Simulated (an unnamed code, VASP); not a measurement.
# Sn: VASP beside the unnamed code, part 2 of 4

One calculation is typed for both programs; each brings its own data sets. How far apart do they land? Of the first pair: The structure shown is the start of the unnamed-code relaxation below; VASP solves that cell, so the two are compared at the walk's first step.

VASP 6.6.1 and the unnamed code.

So far: The starting structure; the unnamed code: relaxation, PBEsol.

## Step 3: VASP: single point, PBEsol, start cell, pair 1

Level of this step: PBEsol; plane waves and PAW (Sn_d) (VASP).

The same cell, functional, mesh and smearing now go to VASP, with its own data sets.

Lines of VASP's logs that name or quote its potential files are left out.

Contents of INCAR:

```
SYSTEM = Sn
PREC = Accurate
ENCUT = 400
EDIFF = 1E-06
NELM = 120
ISMEAR = 0
SIGMA = 0.015
LREAL = .FALSE.
ALGO = Normal
GGA = PS
NBANDS = 20
LORBIT = 11
LWAVE = .FALSE.
LCHARG = .FALSE.
ISIF = 2
ISYM = 2
LASPH = .TRUE.
GGA_COMPAT = .FALSE.
KPAR = 2
```

Contents of POSCAR:

```
Sn
1.0
    0.0320500000      3.3030110000      3.2528120000
    3.3030110000      0.0320500000      3.2528120000
    3.3350610000      3.3350610000      0.0000000000
Sn
2
Direct
    0.5007098474      0.5007098474      0.4991609196
    0.7492903064      0.7492903064      0.7508384769
```

Contents of KPOINTS:

```
Points of the shifted mesh
1728
Reciprocal
 0.0416666667  0.0416666667  0.0416666667 1
 0.0416666667  0.0416666667  0.1250000000 1
 0.0416666667  0.0416666667  0.2083333333 1
 0.0416666667  0.0416666667  0.2916666667 1
 0.0416666667  0.0416666667  0.3750000000 1
 0.0416666667  0.0416666667  0.4583333333 1
 0.0416666667  0.0416666667  0.5416666667 1
 0.0416666667  0.0416666667  0.6250000000 1
 0.0416666667  0.0416666667  0.7083333333 1
 0.0416666667  0.0416666667  0.7916666667 1
 0.0416666667  0.0416666667  0.8750000000 1
 0.0416666667  0.0416666667  0.9583333333 1
 0.0416666667  0.1250000000  0.0416666667 1
 0.0416666667  0.1250000000  0.1250000000 1
 0.0416666667  0.1250000000  0.2083333333 1
 0.0416666667  0.1250000000  0.2916666667 1
 0.0416666667  0.1250000000  0.3750000000 1
 0.0416666667  0.1250000000  0.4583333333 1
 0.0416666667  0.1250000000  0.5416666667 1
 0.0416666667  0.1250000000  0.6250000000 1
 0.0416666667  0.1250000000  0.7083333333 1
 0.0416666667  0.1250000000  0.7916666667 1
 0.0416666667  0.1250000000  0.8750000000 1
 0.0416666667  0.1250000000  0.9583333333 1
 0.0416666667  0.2083333333  0.0416666667 1
 0.0416666667  0.2083333333  0.1250000000 1
 0.0416666667  0.2083333333  0.2083333333 1
 0.0416666667  0.2083333333  0.2916666667 1
 0.0416666667  0.2083333333  0.3750000000 1
 0.0416666667  0.2083333333  0.4583333333 1
 0.0416666667  0.2083333333  0.5416666667 1
 0.0416666667  0.2083333333  0.6250000000 1
 0.0416666667  0.2083333333  0.7083333333 1
 0.0416666667  0.2083333333  0.7916666667 1
 0.0416666667  0.2083333333  0.8750000000 1
 0.0416666667  0.2083333333  0.9583333333 1
 0.0416666667  0.2916666667  0.0416666667 1
 0.0416666667  0.2916666667  0.1250000000 1
 0.0416666667  0.2916666667  0.2083333333 1
 0.0416666667  0.2916666667  0.2916666667 1
 0.0416666667  0.2916666667  0.3750000000 1
 0.0416666667  0.2916666667  0.4583333333 1
 0.0416666667  0.2916666667  0.5416666667 1
 0.0416666667  0.2916666667  0.6250000000 1
 0.0416666667  0.2916666667  0.7083333333 1
 0.0416666667  0.2916666667  0.7916666667 1
 0.0416666667  0.2916666667  0.8750000000 1
 0.0416666667  0.2916666667  0.9583333333 1
 0.0416666667  0.3750000000  0.0416666667 1
 0.0416666667  0.3750000000  0.1250000000 1
 0.0416666667  0.3750000000  0.2083333333 1
 0.0416666667  0.3750000000  0.2916666667 1
 0.0416666667  0.3750000000  0.3750000000 1
 0.0416666667  0.3750000000  0.4583333333 1
 0.0416666667  0.3750000000  0.5416666667 1
 0.0416666667  0.3750000000  0.6250000000 1
 0.0416666667  0.3750000000  0.7083333333 1
 0.0416666667  0.3750000000  0.7916666667 1
 0.0416666667  0.3750000000  0.8750000000 1
 0.0416666667  0.3750000000  0.9583333333 1
 0.0416666667  0.4583333333  0.0416666667 1
 0.0416666667  0.4583333333  0.1250000000 1
 0.0416666667  0.4583333333  0.2083333333 1
 0.0416666667  0.4583333333  0.2916666667 1
 0.0416666667  0.4583333333  0.3750000000 1
 0.0416666667  0.4583333333  0.4583333333 1
 0.0416666667  0.4583333333  0.5416666667 1
 0.0416666667  0.4583333333  0.6250000000 1
 0.0416666667  0.4583333333  0.7083333333 1
 0.0416666667  0.4583333333  0.7916666667 1
 0.0416666667  0.4583333333  0.8750000000 1
 0.0416666667  0.4583333333  0.9583333333 1
 0.0416666667  0.5416666667  0.0416666667 1
 0.0416666667  0.5416666667  0.1250000000 1
 0.0416666667  0.5416666667  0.2083333333 1
 0.0416666667  0.5416666667  0.2916666667 1
 0.0416666667  0.5416666667  0.3750000000 1
 0.0416666667  0.5416666667  0.4583333333 1
 0.0416666667  0.5416666667  0.5416666667 1
 0.0416666667  0.5416666667  0.6250000000 1
 0.0416666667  0.5416666667  0.7083333333 1
 0.0416666667  0.5416666667  0.7916666667 1
 0.0416666667  0.5416666667  0.8750000000 1
 0.0416666667  0.5416666667  0.9583333333 1
 0.0416666667  0.6250000000  0.0416666667 1
 0.0416666667  0.6250000000  0.1250000000 1
 0.0416666667  0.6250000000  0.2083333333 1
 0.0416666667  0.6250000000  0.2916666667 1
 0.0416666667  0.6250000000  0.3750000000 1
 0.0416666667  0.6250000000  0.4583333333 1
 0.0416666667  0.6250000000  0.5416666667 1
 0.0416666667  0.6250000000  0.6250000000 1
 0.0416666667  0.6250000000  0.7083333333 1
 0.0416666667  0.6250000000  0.7916666667 1
 0.0416666667  0.6250000000  0.8750000000 1
 0.0416666667  0.6250000000  0.9583333333 1
 0.0416666667  0.7083333333  0.0416666667 1
 0.0416666667  0.7083333333  0.1250000000 1
 0.0416666667  0.7083333333  0.2083333333 1
 0.0416666667  0.7083333333  0.2916666667 1
 0.0416666667  0.7083333333  0.3750000000 1
 0.0416666667  0.7083333333  0.4583333333 1
 0.0416666667  0.7083333333  0.5416666667 1
 0.0416666667  0.7083333333  0.6250000000 1
 0.0416666667  0.7083333333  0.7083333333 1
 0.0416666667  0.7083333333  0.7916666667 1
 0.0416666667  0.7083333333  0.8750000000 1
 0.0416666667  0.7083333333  0.9583333333 1
 0.0416666667  0.7916666667  0.0416666667 1
 0.0416666667  0.7916666667  0.1250000000 1
 0.0416666667  0.7916666667  0.2083333333 1
 0.0416666667  0.7916666667  0.2916666667 1
[... 1390 lines left out ...]
 0.8750000000  0.4583333333  0.1250000000 1
 0.8750000000  0.4583333333  0.2083333333 1
 0.8750000000  0.4583333333  0.2916666667 1
 0.8750000000  0.4583333333  0.3750000000 1
 0.8750000000  0.4583333333  0.4583333333 1
 0.8750000000  0.4583333333  0.5416666667 1
 0.8750000000  0.4583333333  0.6250000000 1
 0.8750000000  0.4583333333  0.7083333333 1
 0.8750000000  0.4583333333  0.7916666667 1
 0.8750000000  0.4583333333  0.8750000000 1
 0.8750000000  0.4583333333  0.9583333333 1
 0.8750000000  0.5416666667  0.0416666667 1
 0.8750000000  0.5416666667  0.1250000000 1
 0.8750000000  0.5416666667  0.2083333333 1
 0.8750000000  0.5416666667  0.2916666667 1
 0.8750000000  0.5416666667  0.3750000000 1
 0.8750000000  0.5416666667  0.4583333333 1
 0.8750000000  0.5416666667  0.5416666667 1
 0.8750000000  0.5416666667  0.6250000000 1
 0.8750000000  0.5416666667  0.7083333333 1
 0.8750000000  0.5416666667  0.7916666667 1
 0.8750000000  0.5416666667  0.8750000000 1
 0.8750000000  0.5416666667  0.9583333333 1
 0.8750000000  0.6250000000  0.0416666667 1
 0.8750000000  0.6250000000  0.1250000000 1
 0.8750000000  0.6250000000  0.2083333333 1
 0.8750000000  0.6250000000  0.2916666667 1
 0.8750000000  0.6250000000  0.3750000000 1
 0.8750000000  0.6250000000  0.4583333333 1
 0.8750000000  0.6250000000  0.5416666667 1
 0.8750000000  0.6250000000  0.6250000000 1
 0.8750000000  0.6250000000  0.7083333333 1
 0.8750000000  0.6250000000  0.7916666667 1
 0.8750000000  0.6250000000  0.8750000000 1
 0.8750000000  0.6250000000  0.9583333333 1
 0.8750000000  0.7083333333  0.0416666667 1
 0.8750000000  0.7083333333  0.1250000000 1
 0.8750000000  0.7083333333  0.2083333333 1
 0.8750000000  0.7083333333  0.2916666667 1
 0.8750000000  0.7083333333  0.3750000000 1
 0.8750000000  0.7083333333  0.4583333333 1
 0.8750000000  0.7083333333  0.5416666667 1
 0.8750000000  0.7083333333  0.6250000000 1
 0.8750000000  0.7083333333  0.7083333333 1
 0.8750000000  0.7083333333  0.7916666667 1
 0.8750000000  0.7083333333  0.8750000000 1
 0.8750000000  0.7083333333  0.9583333333 1
 0.8750000000  0.7916666667  0.0416666667 1
 0.8750000000  0.7916666667  0.1250000000 1
 0.8750000000  0.7916666667  0.2083333333 1
 0.8750000000  0.7916666667  0.2916666667 1
 0.8750000000  0.7916666667  0.3750000000 1
 0.8750000000  0.7916666667  0.4583333333 1
 0.8750000000  0.7916666667  0.5416666667 1
 0.8750000000  0.7916666667  0.6250000000 1
 0.8750000000  0.7916666667  0.7083333333 1
 0.8750000000  0.7916666667  0.7916666667 1
 0.8750000000  0.7916666667  0.8750000000 1
 0.8750000000  0.7916666667  0.9583333333 1
 0.8750000000  0.8750000000  0.0416666667 1
 0.8750000000  0.8750000000  0.1250000000 1
 0.8750000000  0.8750000000  0.2083333333 1
 0.8750000000  0.8750000000  0.2916666667 1
 0.8750000000  0.8750000000  0.3750000000 1
 0.8750000000  0.8750000000  0.4583333333 1
 0.8750000000  0.8750000000  0.5416666667 1
 0.8750000000  0.8750000000  0.6250000000 1
 0.8750000000  0.8750000000  0.7083333333 1
 0.8750000000  0.8750000000  0.7916666667 1
 0.8750000000  0.8750000000  0.8750000000 1
 0.8750000000  0.8750000000  0.9583333333 1
 0.8750000000  0.9583333333  0.0416666667 1
 0.8750000000  0.9583333333  0.1250000000 1
 0.8750000000  0.9583333333  0.2083333333 1
 0.8750000000  0.9583333333  0.2916666667 1
 0.8750000000  0.9583333333  0.3750000000 1
 0.8750000000  0.9583333333  0.4583333333 1
 0.8750000000  0.9583333333  0.5416666667 1
 0.8750000000  0.9583333333  0.6250000000 1
 0.8750000000  0.9583333333  0.7083333333 1
 0.8750000000  0.9583333333  0.7916666667 1
 0.8750000000  0.9583333333  0.8750000000 1
 0.8750000000  0.9583333333  0.9583333333 1
 0.9583333333  0.0416666667  0.0416666667 1
 0.9583333333  0.0416666667  0.1250000000 1
 0.9583333333  0.0416666667  0.2083333333 1
 0.9583333333  0.0416666667  0.2916666667 1
 0.9583333333  0.0416666667  0.3750000000 1
 0.9583333333  0.0416666667  0.4583333333 1
 0.9583333333  0.0416666667  0.5416666667 1
 0.9583333333  0.0416666667  0.6250000000 1
 0.9583333333  0.0416666667  0.7083333333 1
 0.9583333333  0.0416666667  0.7916666667 1
 0.9583333333  0.0416666667  0.8750000000 1
 0.9583333333  0.0416666667  0.9583333333 1
 0.9583333333  0.1250000000  0.0416666667 1
 0.9583333333  0.1250000000  0.1250000000 1
 0.9583333333  0.1250000000  0.2083333333 1
 0.9583333333  0.1250000000  0.2916666667 1
 0.9583333333  0.1250000000  0.3750000000 1
 0.9583333333  0.1250000000  0.4583333333 1
 0.9583333333  0.1250000000  0.5416666667 1
 0.9583333333  0.1250000000  0.6250000000 1
 0.9583333333  0.1250000000  0.7083333333 1
 0.9583333333  0.1250000000  0.7916666667 1
 0.9583333333  0.1250000000  0.8750000000 1
 0.9583333333  0.1250000000  0.9583333333 1
 0.9583333333  0.2083333333  0.0416666667 1
 0.9583333333  0.2083333333  0.1250000000 1
 0.9583333333  0.2083333333  0.2083333333 1
 0.9583333333  0.2083333333  0.2916666667 1
 0.9583333333  0.2083333333  0.3750000000 1
 0.9583333333  0.2083333333  0.4583333333 1
 0.9583333333  0.2083333333  0.5416666667 1
 0.9583333333  0.2083333333  0.6250000000 1
 0.9583333333  0.2083333333  0.7083333333 1
 0.9583333333  0.2083333333  0.7916666667 1
 0.9583333333  0.2083333333  0.8750000000 1
 0.9583333333  0.2083333333  0.9583333333 1
 0.9583333333  0.2916666667  0.0416666667 1
 0.9583333333  0.2916666667  0.1250000000 1
 0.9583333333  0.2916666667  0.2083333333 1
 0.9583333333  0.2916666667  0.2916666667 1
 0.9583333333  0.2916666667  0.3750000000 1
 0.9583333333  0.2916666667  0.4583333333 1
 0.9583333333  0.2916666667  0.5416666667 1
 0.9583333333  0.2916666667  0.6250000000 1
 0.9583333333  0.2916666667  0.7083333333 1
 0.9583333333  0.2916666667  0.7916666667 1
 0.9583333333  0.2916666667  0.8750000000 1
 0.9583333333  0.2916666667  0.9583333333 1
 0.9583333333  0.3750000000  0.0416666667 1
 0.9583333333  0.3750000000  0.1250000000 1
 0.9583333333  0.3750000000  0.2083333333 1
 0.9583333333  0.3750000000  0.2916666667 1
 0.9583333333  0.3750000000  0.3750000000 1
 0.9583333333  0.3750000000  0.4583333333 1
 0.9583333333  0.3750000000  0.5416666667 1
 0.9583333333  0.3750000000  0.6250000000 1
 0.9583333333  0.3750000000  0.7083333333 1
 0.9583333333  0.3750000000  0.7916666667 1
 0.9583333333  0.3750000000  0.8750000000 1
 0.9583333333  0.3750000000  0.9583333333 1
 0.9583333333  0.4583333333  0.0416666667 1
 0.9583333333  0.4583333333  0.1250000000 1
 0.9583333333  0.4583333333  0.2083333333 1
 0.9583333333  0.4583333333  0.2916666667 1
 0.9583333333  0.4583333333  0.3750000000 1
 0.9583333333  0.4583333333  0.4583333333 1
 0.9583333333  0.4583333333  0.5416666667 1
 0.9583333333  0.4583333333  0.6250000000 1
 0.9583333333  0.4583333333  0.7083333333 1
 0.9583333333  0.4583333333  0.7916666667 1
 0.9583333333  0.4583333333  0.8750000000 1
 0.9583333333  0.4583333333  0.9583333333 1
 0.9583333333  0.5416666667  0.0416666667 1
 0.9583333333  0.5416666667  0.1250000000 1
 0.9583333333  0.5416666667  0.2083333333 1
 0.9583333333  0.5416666667  0.2916666667 1
 0.9583333333  0.5416666667  0.3750000000 1
 0.9583333333  0.5416666667  0.4583333333 1
 0.9583333333  0.5416666667  0.5416666667 1
 0.9583333333  0.5416666667  0.6250000000 1
 0.9583333333  0.5416666667  0.7083333333 1
 0.9583333333  0.5416666667  0.7916666667 1
 0.9583333333  0.5416666667  0.8750000000 1
 0.9583333333  0.5416666667  0.9583333333 1
 0.9583333333  0.6250000000  0.0416666667 1
 0.9583333333  0.6250000000  0.1250000000 1
 0.9583333333  0.6250000000  0.2083333333 1
 0.9583333333  0.6250000000  0.2916666667 1
 0.9583333333  0.6250000000  0.3750000000 1
 0.9583333333  0.6250000000  0.4583333333 1
 0.9583333333  0.6250000000  0.5416666667 1
 0.9583333333  0.6250000000  0.6250000000 1
 0.9583333333  0.6250000000  0.7083333333 1
 0.9583333333  0.6250000000  0.7916666667 1
 0.9583333333  0.6250000000  0.8750000000 1
 0.9583333333  0.6250000000  0.9583333333 1
 0.9583333333  0.7083333333  0.0416666667 1
 0.9583333333  0.7083333333  0.1250000000 1
 0.9583333333  0.7083333333  0.2083333333 1
 0.9583333333  0.7083333333  0.2916666667 1
 0.9583333333  0.7083333333  0.3750000000 1
 0.9583333333  0.7083333333  0.4583333333 1
 0.9583333333  0.7083333333  0.5416666667 1
 0.9583333333  0.7083333333  0.6250000000 1
 0.9583333333  0.7083333333  0.7083333333 1
 0.9583333333  0.7083333333  0.7916666667 1
 0.9583333333  0.7083333333  0.8750000000 1
 0.9583333333  0.7083333333  0.9583333333 1
 0.9583333333  0.7916666667  0.0416666667 1
 0.9583333333  0.7916666667  0.1250000000 1
 0.9583333333  0.7916666667  0.2083333333 1
 0.9583333333  0.7916666667  0.2916666667 1
 0.9583333333  0.7916666667  0.3750000000 1
 0.9583333333  0.7916666667  0.4583333333 1
 0.9583333333  0.7916666667  0.5416666667 1
 0.9583333333  0.7916666667  0.6250000000 1
 0.9583333333  0.7916666667  0.7083333333 1
 0.9583333333  0.7916666667  0.7916666667 1
 0.9583333333  0.7916666667  0.8750000000 1
 0.9583333333  0.7916666667  0.9583333333 1
 0.9583333333  0.8750000000  0.0416666667 1
 0.9583333333  0.8750000000  0.1250000000 1
 0.9583333333  0.8750000000  0.2083333333 1
 0.9583333333  0.8750000000  0.2916666667 1
 0.9583333333  0.8750000000  0.3750000000 1
 0.9583333333  0.8750000000  0.4583333333 1
 0.9583333333  0.8750000000  0.5416666667 1
 0.9583333333  0.8750000000  0.6250000000 1
 0.9583333333  0.8750000000  0.7083333333 1
 0.9583333333  0.8750000000  0.7916666667 1
 0.9583333333  0.8750000000  0.8750000000 1
 0.9583333333  0.8750000000  0.9583333333 1
 0.9583333333  0.9583333333  0.0416666667 1
 0.9583333333  0.9583333333  0.1250000000 1
 0.9583333333  0.9583333333  0.2083333333 1
 0.9583333333  0.9583333333  0.2916666667 1
 0.9583333333  0.9583333333  0.3750000000 1
 0.9583333333  0.9583333333  0.4583333333 1
 0.9583333333  0.9583333333  0.5416666667 1
 0.9583333333  0.9583333333  0.6250000000 1
 0.9583333333  0.9583333333  0.7083333333 1
 0.9583333333  0.9583333333  0.7916666667 1
 0.9583333333  0.9583333333  0.8750000000 1
 0.9583333333  0.9583333333  0.9583333333 1
```

The projector-augmented-wave data sets are Sn_d (PBE family, release 64).

Command:

```bash
$ mpirun -np 2 vasp_std
```

Output:

```text
[banner, memory and clock lines left out]
running    2 mpi-ranks, on    1 nodes
 distrk:  each k-point on    1 cores,    2 groups
 distr:  one band on    1 cores,    1 groups

 POSCAR found type information on POSCAR Sn
 POSCAR found :  1 types and       2 ions
|                                                                             |
|               ----> ADVICE to this user running VASP <----                  |
|                                                                             |
|     You enforced a specific xc type in the INCAR file but a different       |
|     [... a line on the potential file left out ...]
|     I HOPE YOU KNOW WHAT YOU ARE DOING!                                     |
|                                                                             |

 LDA part: xc-table for (Slater+PW92), standard interpolation
 POSCAR, INCAR and KPOINTS ok, starting setup
 FFT: planning ... GRIDC
 FFT: planning ... GRID_SOFT
 FFT: planning ... GRID
 WAVECAR not read
 entering main loop
       N       E                     dE             d eps       ncg     rms          rms(c)
DAV:   1     0.206953026745E+03    0.20695E+03   -0.13261E+04 69776   0.173E+03
DAV:   2     0.130369558666E+02   -0.19392E+03   -0.19051E+03 69540   0.400E+02
DAV:   3    -0.789038498466E+01   -0.20927E+02   -0.20816E+02 79352   0.135E+02
DAV:   4    -0.853278601465E+01   -0.64240E+00   -0.64215E+00 78056   0.271E+01
DAV:   5    -0.855418299069E+01   -0.21397E-01   -0.21397E-01 93132   0.472E+00    0.310E+00
DAV:   6    -0.848928625810E+01    0.64897E-01   -0.41674E-02 93100   0.269E+00    0.175E+00
DAV:   7    -0.845814402481E+01    0.31142E-01   -0.52284E-02 78324   0.260E+00    0.164E-01
DAV:   8    -0.845904441523E+01   -0.90039E-03   -0.71938E-03 75788   0.105E+00    0.515E-02
DAV:   9    -0.845929776744E+01   -0.25335E-03   -0.35520E-04 87728   0.157E-01    0.147E-02
DAV:  10    -0.845931720816E+01   -0.19441E-04   -0.26320E-05 78544   0.371E-02    0.516E-03
DAV:  11    -0.845931897022E+01   -0.17621E-05   -0.26695E-06 61360   0.121E-02    0.131E-03
DAV:  12    -0.845931900671E+01   -0.36491E-07   -0.41966E-07 53652   0.692E-03
   1 F= -.84593190E+01 E0= -.84593053E+01  d E =-.275122E-04
```

(Part 2 of 4 ends here.)

[Lines on the potential files, build, host, timing and source positions are cut from VASP's logs without a mark.]

[Logs are printed without paths, hosts, clocks, repeated set-up lines and the standing remarks that a program may print on its own settings, such as how far it seeks lower states.]

[Hosts, paths, dates, database ids (printed as entryN), source tags and the programs' standing remarks are cut or masked in the printed files.]

[VASP runs that did not converge can be left out without a line of their own.]
